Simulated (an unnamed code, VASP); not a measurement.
## Li4ZnP2S8 (P1): VASP beside the unnamed code

One calculation is typed for both programs; each brings its own data sets. How far apart do they land? The structure shown is the start of the unnamed-code relaxation below; VASP solves that cell, so the two are compared at the walk's first step.

Program: the unnamed code. Level of theory: plane waves, with VASP 6.6.1 beside it; PBEsol. Results are calculated unless marked as measured.

## 1. Set-up

The cell holds 30 atoms: 8 Li, 2 Zn, 4 P and 16 S. Cell: a = 6.252 Å, b = 10.284 Å, c = 10.326 Å, α = 101.8°, β = 95.2°, γ = 100.1°.

## 2. The unnamed code: relaxation, PBEsol

The unnamed code runs on its default PAW (the set named soft_2) files.

The two programs are compared at the cell with which this relaxation starts, whose forces are those of its first step.

The input, input.yaml:

```yaml
crystal:
  lattice:
    - [6.252211, 0.0, 0.0]
    - [-1.797684, 10.125244, 0.0]
    - [-0.937001, -2.309699, 10.020518]
  atoms:
    - { symbol: Li, position: [0.45904, 0.878591, 0.836794] }
    - { symbol: Li, position: [0.987896, 0.888226, 0.314609] }
    - { symbol: Li, position: [0.679044, 0.2631, 0.885292] }
    - { symbol: Li, position: [0.047389, 0.01775, 0.002913] }
    - { symbol: Li, position: [0.277592, 0.499651, 0.774915] }
    - { symbol: Li, position: [0.183539, 0.27275, 0.389449] }
    - { symbol: Li, position: [0.884882, 0.737875, 0.632251] }
    - { symbol: Li, position: [0.404662, 0.75807, 0.139351] }
    - { symbol: Zn, position: [0.548557, 0.014847, 0.508485] }
    - { symbol: Zn, position: [0.777536, 0.503026, 0.261114] }
    - { symbol: P, position: [0.344596, 0.634221, 0.451709] }
    - { symbol: P, position: [0.10903, 0.120571, 0.694598] }
    - { symbol: P, position: [0.599612, 0.13675, 0.196809] }
    - { symbol: P, position: [0.847059, 0.642197, 0.957543] }
    - { symbol: S, position: [0.803289, 0.299777, 0.328064] }
    - { symbol: S, position: [0.053323, 0.810589, 0.079967] }
    - { symbol: S, position: [0.301474, 0.280596, 0.823288] }
    - { symbol: S, position: [0.539085, 0.807966, 0.579708] }
    - { symbol: S, position: [0.53493, 0.680742, 0.933058] }
    - { symbol: S, position: [0.806671, 0.175248, 0.66652] }
    - { symbol: S, position: [0.032093, 0.680444, 0.417836] }
    - { symbol: S, position: [0.294507, 0.174691, 0.180253] }
    - { symbol: S, position: [0.624072, 0.969833, 0.285474] }
    - { symbol: S, position: [0.861318, 0.476397, 0.042017] }
    - { symbol: S, position: [0.096449, 0.949715, 0.76983] }
    - { symbol: S, position: [0.359887, 0.481512, 0.543248] }
    - { symbol: S, position: [0.207052, 0.082841, 0.501917] }
    - { symbol: S, position: [0.44607, 0.588834, 0.266303] }
    - { symbol: S, position: [0.694694, 0.084976, 0.011019] }
    - { symbol: S, position: [0.944654, 0.588215, 0.775669] }
basis:
  ecutwfc: 420
  xc_grid: 2
hamiltonian:
  xc: pbesol
kpoints:
  mp_grid: { grid: [5, 3, 3] }
scf:
  occupations: { method: fermi_dirac, width: 0.01 }
  max_iter: 150
output:
  forces: true
  stress: true
relax:
  f_tol: 0.01
  max_steps: 60
  cell: {}
checkpoint:
  write: "../pbesol.run"
  compress: false
  write_wavefunctions: false
  write_every: 100000
```

Started as:

```sh
> dft run input.yaml --threads 4 --pin off --max-ram 6594MiB --backend cpu --events-out ev --progress --plain --runs-dir out
```

Numbers of over 12 decimals in the logs are rounded to 6 here.

The program printed:

```text
Engine: dft, x86_64-unknown-linux-gnu
Pseudopotentials: kind: paw
Pseudopotential: Li, paw, valence charge 3, recommended cutoff 420 eV (normal), Li.paw
Pseudopotential: Zn, paw, valence charge 12, recommended cutoff 420 eV (normal), Zn.paw
Pseudopotential: P, paw, valence charge 5, recommended cutoff 420 eV (normal), P.paw
Pseudopotential: S, paw, valence charge 6, recommended cutoff 420 eV (normal), S.paw
Functional definition: PBEsol
  exchange = pbesol_x
  correlation = pbesol_c
Crystal: 30 atoms, lattice volume = 634.351 Å³
Basis set: ecut = 420 eV, 12401 PW (Γ), exchange–correlation on 90×144×144 points (8 copies of the dense FFT grid, shifted against one another)
Bands: 112, of which v1, the nominal top of the filled ones, is band 82 counted from 1 (81 counted from 0)
Symmetry: 1 space group operations
Space group: P1 (ITA 1), of the structure as read, at distance tolerance 8.6e-5 Å
k-points: 23 of 45 (time reversal used)
Non-local potential: Li, projectors of the file, l = 0: 3, l = 1: 2, l = 2: 1
Non-local potential: Zn, projectors of the file, l = 0: 2, l = 1: 2, l = 2: 3, l = 3: 1
Non-local potential: P, projectors of the file, l = 0: 2, l = 1: 2, l = 2: 2
Non-local potential: S, projectors of the file, l = 0: 2, l = 1: 2, l = 2: 2
PAW form: soft (Blöchl's): semilocal exchange-correlation on the pseudo side does not see the compensation charge
PAW frozen core: Zn, regenerated for the run's functional, and the local potential with it (the file was generated under x = pbe(κ = 0.804, μ = 0.219515), c = pbe(β = 0.066725))
PAW frozen core: P, regenerated for the run's functional, and the local potential with it (the file was generated under x = pbe(κ = 0.804, μ = 0.219515), c = pbe(β = 0.066725))
PAW frozen core: S, regenerated for the run's functional, and the local potential with it (the file was generated under x = pbe(κ = 0.804, μ = 0.219515), c = pbe(β = 0.066725))
PAW one-centre angular grid: Li, 110 points (default); XC on 64 Gauss nodes
PAW one-centre angular grid: Zn, 590 points (default); XC on 64 Gauss nodes
PAW one-centre angular grid: P, 110 points (default); XC on 64 Gauss nodes
PAW one-centre angular grid: S, 110 points (default); XC on 64 Gauss nodes
Initial density: superposition of atomic densities (neutral atoms: chi_scale 0, normalization atom), corrected by the library's trained network
Initial wavefunctions: pseudopotential atomic-orbital guess
Functional: x = pbesol(κ = 0.804, μ = 0.123457), c = pbesol(β = 0.046)
SCF iter   1: F=—  HF=-25328.405979 eV  |F-HF|=—  |Δ(HF+E_count)|=         —  Δρ=3.35e-3  dr2=9.10e-2  ethr=1.77e-3  ⟨swp⟩=7.7  Hψ=12599  notcnv=0  defer=304
preconditioner: auto → Resta (q_TF=auto, 2.178 Å⁻¹)  ε∞=4.0  [insulator: Δε(μ)=2.582 eV  Ē_g=10.272 eV  σ=0.010 eV  W_gap=1.00  n_scr=110 (ndim 8)  ℏωp=17.9 eV  f_vac=0.031  D(μ)=0.00/eV (n_scr^D=0)  ε∞_Penn≈4.0]
SCF iter   2: F=—  HF=-25328.378682 eV  |F-HF|=—  |Δ(HF+E_count)|=   2.73e-2  Δρ=1.53e-3  dr2=1.86e-2  ethr=5.55e-5  ⟨swp⟩=2.3  Hψ=4569  notcnv=0  defer=592
SCF iter   3: F=—  HF=-25328.377325 eV  |F-HF|=—  |Δ(HF+E_count)|=   1.36e-3  Δρ=7.18e-4  dr2=2.49e-3  ethr=1.13e-5  ⟨swp⟩=2.2  Hψ=3900  notcnv=0  defer=592
SCF iter   4: F=—  HF=-25328.376712 eV  |F-HF|=—  |Δ(HF+E_count)|=   6.14e-4  Δρ=2.74e-4  dr2=4.40e-4  ethr=1.52e-6  ⟨swp⟩=2.0  Hψ=3409  notcnv=0  defer=592
SCF iter   5: F=—  HF=-25328.376853 eV  |F-HF|=—  |Δ(HF+E_count)|=   1.41e-4  Δρ=8.20e-5  dr2=5.76e-5  ethr=2.68e-7  ⟨swp⟩=2.0  Hψ=4031  notcnv=0  defer=592
SCF iter   6: F=—  HF=-25328.377077 eV  |F-HF|=—  |Δ(HF+E_count)|=   2.25e-4  Δρ=2.68e-5  dr2=6.26e-6  ethr=3.51e-8  ⟨swp⟩=2.2  Hψ=3621  notcnv=0  defer=592
SCF iter   7: F=—  HF=-25328.377084 eV  |F-HF|=—  |Δ(HF+E_count)|=   6.34e-6  Δρ=9.70e-6  dr2=6.32e-7  ethr=3.82e-9  ⟨swp⟩=2.0  Hψ=3606  notcnv=0  defer=592
SCF iter   8: F=—  HF=-25328.377084 eV  |F-HF|=—  |Δ(HF+E_count)|=   7.24e-7  Δρ=6.77e-6  dr2=1.89e-7  ethr=6.10e-11  ⟨swp⟩=5.0  Hψ=9299  notcnv=0
SCF iter   9: F=-25328.377084 eV  HF=-25328.377084 eV  |F-HF|=1.38e-8  |Δ(HF+E_count)|=   5.17e-8  Δρ=1.84e-6  dr2=2.28e-8  ethr=6.10e-11  ⟨swp⟩=5.0  Hψ=7828  notcnv=0
SCF 1 converged in 9 iterations: F = -25328.377084 eV  dr2 = 2.28e-8
  greatest PAW one-centre occupation: 1.000 electrons in one spin orbital (limit 2), on the Li atom at site 7 (counted from 0), in its partial waves of l = 0
relax step   1: F+E_penalty+E_count = -25328.37708443 eV  Δ(F+E_penalty+E_count) = +0.000e0 eV  max|allowed force component| = 1.684e-1 eV/Å  Δτ_max = 0.0000 Å  P = -1.677 GPa  Ω = 634.351 Å³  (9 SCF iters, dr2 threshold 1.00e-7 eV, accepted)
[...]
relax step  11: F+E_penalty+E_count = -25328.56348574 eV  Δ(F+E_penalty+E_count) = -1.148e-4 eV  max|allowed force component| = 7.631e-3 eV/Å  Δτ_max = 0.0232 Å  P = +0.002 GPa  Ω = 601.457 Å³  energy of the carried Pulay correction = +2.992e-3 eV  (9 SCF iters, accepted)
[...]
relax step  12: F+E_penalty+E_count = -25328.56095119 eV  Δ(F+E_penalty+E_count) = +2.535e-3 eV  max|allowed force component| = 7.768e-3 eV/Å  Δτ_max = 0.0000 Å  P = -0.000 GPa  Ω = 601.457 Å³  stress off target by 9.42e-3 GPa  SCF on the basis re-selected at this cell (its energy is not comparable with the rows above)  (6 SCF iters)
basis re-selected at this cell: Δ(F+E_penalty+E_count) = +2.535e-3 eV, ΔP = -0.002 GPa vs the last step (what re-selecting the basis moved, of the pressure what is left beyond the Pulay correction that the steps carried, after the strain that the cell walked since its last selection, with what the two solves' SCF thresholds leave and, on support functions, any second-order correction that the steps lacked; it is no m [...]
SCF converged after 6 iterations
Free energy (F): -25328.560951 eV
Harris-Foulkes:  -25328.560951 eV  (|F-HF|=2.55e-10)
Internal energy: -25328.560951 eV  (E = F + TS)
E sigma→0 (E₀):  -25328.560951 eV
Fermi energy:    4.627828 eV
--- Per-component energies (eV) ---
  E_band       = -954.330778
  E_kinetic    = 2448.220080
  E_local      = -8815.803695  (includes V_loc(G=0)·N_el)
  E_nonlocal   = 1553.796992
  E_hartree    = 3359.777689
  E_xc         = -2145.313931
  E_vxc        = -1864.780390  (∫ρ·V_xc dr)
  E_paw        = -15301.316273  (= ΣΔE_a)
  E_vpaw       = -995.318286  (= ΣTr[D̂ρ^β])
  E_aug_tail   = -0.000559  (compensation charges beyond the density's cutoff)
  E_ewald      = -6430.691537
  E_core_change = 2.770283  (= ΣΔE_core)
  E_smearing   = -0.000000  (= −TS)
  E_closure    = -0.000000  (closes the sum)
  Σ components = -25328.560951   (vs F -25328.560951, Δ=0.00e0)
--- Forces (eV/Å), atoms counted from 1 ---
  atom   1  Li    -0.00044781     0.00005547     0.00115211
  atom   2  Li     0.00036099     0.00169755    -0.00150458
  atom   3  Li     0.00073196     0.00035009    -0.00108596
  atom   4  Li    -0.00064423     0.00150500    -0.00111873
  atom   5  Li    -0.00003226     0.00020925    -0.00119743
  atom   6  Li    -0.00036290    -0.00046380    -0.00001229
  atom   7  Li     0.00117409     0.00021916    -0.00003423
  atom   8  Li    -0.00062023    -0.00036725     0.00012676
  atom   9  Zn    -0.00101840    -0.00709485     0.00719808
  atom  10  Zn    -0.00420217     0.00264101    -0.00534040
  atom  11  P     -0.00621747     0.00008731    -0.00070913
  atom  12  P      0.00083656     0.00034406    -0.00552998
  atom  13  P      0.00515689    -0.00461532     0.00075282
  atom  14  P      0.00063117     0.00060267    -0.00325955
  atom  15  S      0.00061542    -0.00612010     0.00200254
  atom  16  S     -0.00027794    -0.00160690     0.00220644
  atom  17  S     -0.00172462     0.00139377     0.00062876
  atom  18  S      0.00029275     0.00683973    -0.00209470
  atom  19  S      0.00004979    -0.00151798     0.00023303
  atom  20  S      0.00018126     0.00132866     0.00310171
  atom  21  S      0.00544022     0.00003717     0.00596520
  atom  22  S     -0.00279973     0.00126344     0.00095777
  atom  23  S     -0.00000873     0.00522759    -0.00776810
  atom  24  S      0.00178796     0.00051393     0.00229461
  atom  25  S     -0.00232583    -0.00059384    -0.00195102
  atom  26  S      0.00253121    -0.00139690    -0.00050418
  atom  27  S     -0.00120210     0.00013094     0.00462888
  atom  28  S      0.00223027     0.00022414     0.00125716
  atom  29  S     -0.00051295     0.00024678     0.00016117
  atom  30  S      0.00037683    -0.00114078    -0.00055551
  max |Σ_I F_I| component: 1.24e-6 eV/Å
--- Stress (GPa, compression-positive) ---
       -0.005479      -0.002458      -0.000673
       -0.002458      -0.001731       0.005858
       -0.000674       0.005859       0.006070
  P = ⅓ Tr σ = -0.0004 GPa (-0.004 kbar)
--- Relaxed structure (11 steps of the walk, 11 accepted, 1 SCFs on fresh bases) ---
  F+E_penalty+E_count = -25328.56095119 eV   max|allowed force component| = 7.768e-3 eV/Å   (the final SCF, on the basis selected at the relaxed cell)
  cell:  # Å, volume = 601.4573 Å³
    - [6.096007, -0.092944, 0.036719]
    - [-1.903291, 9.919826, 0.075135]
    - [-0.820406, -2.158009, 9.951392]
  atoms:
    - { symbol: Li, position: [0.456678, 0.879449, 0.838758] }
    - { symbol: Li, position: [1.005965, 0.901417, 0.306945] }
    - { symbol: Li, position: [0.693415, 0.270166, 0.881323] }
    - { symbol: Li, position: [0.055175, 0.025080, -0.00625344] }
    - { symbol: Li, position: [0.274921, 0.497125, 0.782817] }
    - { symbol: Li, position: [0.189915, 0.279343, 0.388274] }
    - { symbol: Li, position: [0.872571, 0.728543, 0.629435] }
    - { symbol: Li, position: [0.400833, 0.755036, 0.142640] }
    - { symbol: Zn, position: [0.552572, 0.015121, 0.505825] }
    - { symbol: Zn, position: [0.774802, 0.505060, 0.266121] }
    - { symbol: P, position: [0.337966, 0.634070, 0.454207] }
    - { symbol: P, position: [0.111316, 0.118394, 0.692533] }
    - { symbol: P, position: [0.601957, 0.135652, 0.197022] }
    - { symbol: P, position: [0.846200, 0.642007, 0.958174] }
    - { symbol: S, position: [0.803744, 0.300719, 0.331342] }
    - { symbol: S, position: [0.061768, 0.815900, 0.072274] }
    - { symbol: S, position: [0.303614, 0.276522, 0.828487] }
    - { symbol: S, position: [0.538968, 0.809405, 0.579680] }
    - { symbol: S, position: [0.529168, 0.680748, 0.936495] }
    - { symbol: S, position: [0.807687, 0.175615, 0.662989] }
    - { symbol: S, position: [0.025745, 0.684742, 0.416761] }
    - { symbol: S, position: [0.286032, 0.166266, 0.183665] }
    - { symbol: S, position: [0.629090, 0.965708, 0.285441] }
    - { symbol: S, position: [0.860792, 0.476451, 0.048582] }
    - { symbol: S, position: [0.088366, 0.940764, 0.764582] }
    - { symbol: S, position: [0.348368, 0.480270, 0.550869] }
    - { symbol: S, position: [0.217761, 0.089145, 0.500279] }
    - { symbol: S, position: [0.437601, 0.581929, 0.267015] }
    - { symbol: S, position: [0.698747, 0.089135, 0.00943906] }
    - { symbol: S, position: [0.938266, 0.580218, 0.774282] }
```

The job ended after 5.1 min (4 threads of AMD EPYC 9R14 (Zen 4), shared host; peak memory 2.6 GiB).

[end of part 1 of 2]

[Lines on the potential files, build, host, timing and source positions are cut from VASP's logs without a mark.]

[Logs are printed without paths, hosts, clocks, repeated set-up lines and the standing remarks that a program may print on its own settings, such as how far it seeks lower states.]

[Hosts, paths, dates, database ids (printed as entryN), source tags and the programs' standing remarks are cut or masked in the printed files.]

[VASP runs that did not converge can be left out without a line of their own.]
